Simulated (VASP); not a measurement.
MgV2O3: single point with PBE

Crystal: MgV2O3.

```xyz
6
Lattice="3.2080 0.0000 0.0000 -1.6040 2.7782 0.0000 0.0000 0.0000 7.3556" Properties=species:S:1:pos:R:3 pbc="T T T"
Mg    0.0000    0.0000    0.0000
V     0.0000    1.8521    4.4923
V     1.6040    0.9261    2.8634
O     0.0000    1.8521    1.1311
O     1.6040    0.9261    6.2246
O     0.0000    0.0000    3.6778
```

The cell comes from a database or a generator and needn't be the stable form of this composition.

The cell isn't the ideal one: Zn replaced by V, lengths x 1.064, strained and moved within the space group.

| Quantity | Value |
| --- | --- |
| Program | VASP 6.6.1 |
| Task | single point |
| Functional | PBE |
| Potentials or basis | VASP PAW PBE potentials, release 64 (Mg, V_sv, O) |
| Cutoff | 520 eV |
| k mesh | 12 × 12 × 6 |
| Occupations | gaussian, width 0.1 eV |
| Spin | no spin polarisation |

```
Pressure               : -14.0 GPa
Largest force          : 2.684 eV/Å
Band gap on the k mesh : none (metal or under the smearing width)
```

Forces in eV/Å, atoms in the order of the input:
```
Mg   0.000  0.000  0.000
V    0.000  0.000  2.684
V    0.000  0.000 -2.684
O    0.000  0.000  1.666
O    0.000  0.000 -1.666
O    0.000  0.000  0.000
```

Stress tensor (GPa, compression positive):
```
-13.64   0.00   0.00
  0.00 -13.64   0.00
  0.00   0.00 -14.73
```

Levels at points of the mesh, in eV from the Fermi level:
| k point | band 20 | band 21 | band 22 | band 23 | band 24 | band 25 | band 26 | band 27 |
| --- | --- | --- | --- | --- | --- | --- | --- | --- |
| (0.00, 0.00, 0.00) | -2.19 | -2.04 | -2.04 | -0.38 | 0.39 | 0.85 | 0.85 | 1.40 |
| (0.50, 0.00, 0.00) | -2.77 | -2.42 | -0.79 | -0.16 | 0.24 | 0.64 | 0.95 | 1.14 |
| (0.00, 0.00, 0.50) | -2.34 | -2.02 | -2.02 | -0.36 | 0.78 | 0.89 | 0.89 | 1.54 |
| (0.50, 0.00, 0.50) | -2.76 | -2.32 | -0.76 | -0.26 | -0.03 | 0.61 | 1.06 | 1.28 |

It took 98 s on 1 thread of Intel(R) Xeon(R) Platinum 8559C (Emerald Rapids), on a shared host, peak memory 0.31 GiB.

Caveat: the run has no spin polarisation; semilocal functionals often make such compounds metallic where correlation or magnetic order opens a gap, which also shifts bond lengths; forces of over 1 eV/Å show positions far from the minimum, so gaps and moduli don't describe the material at rest.
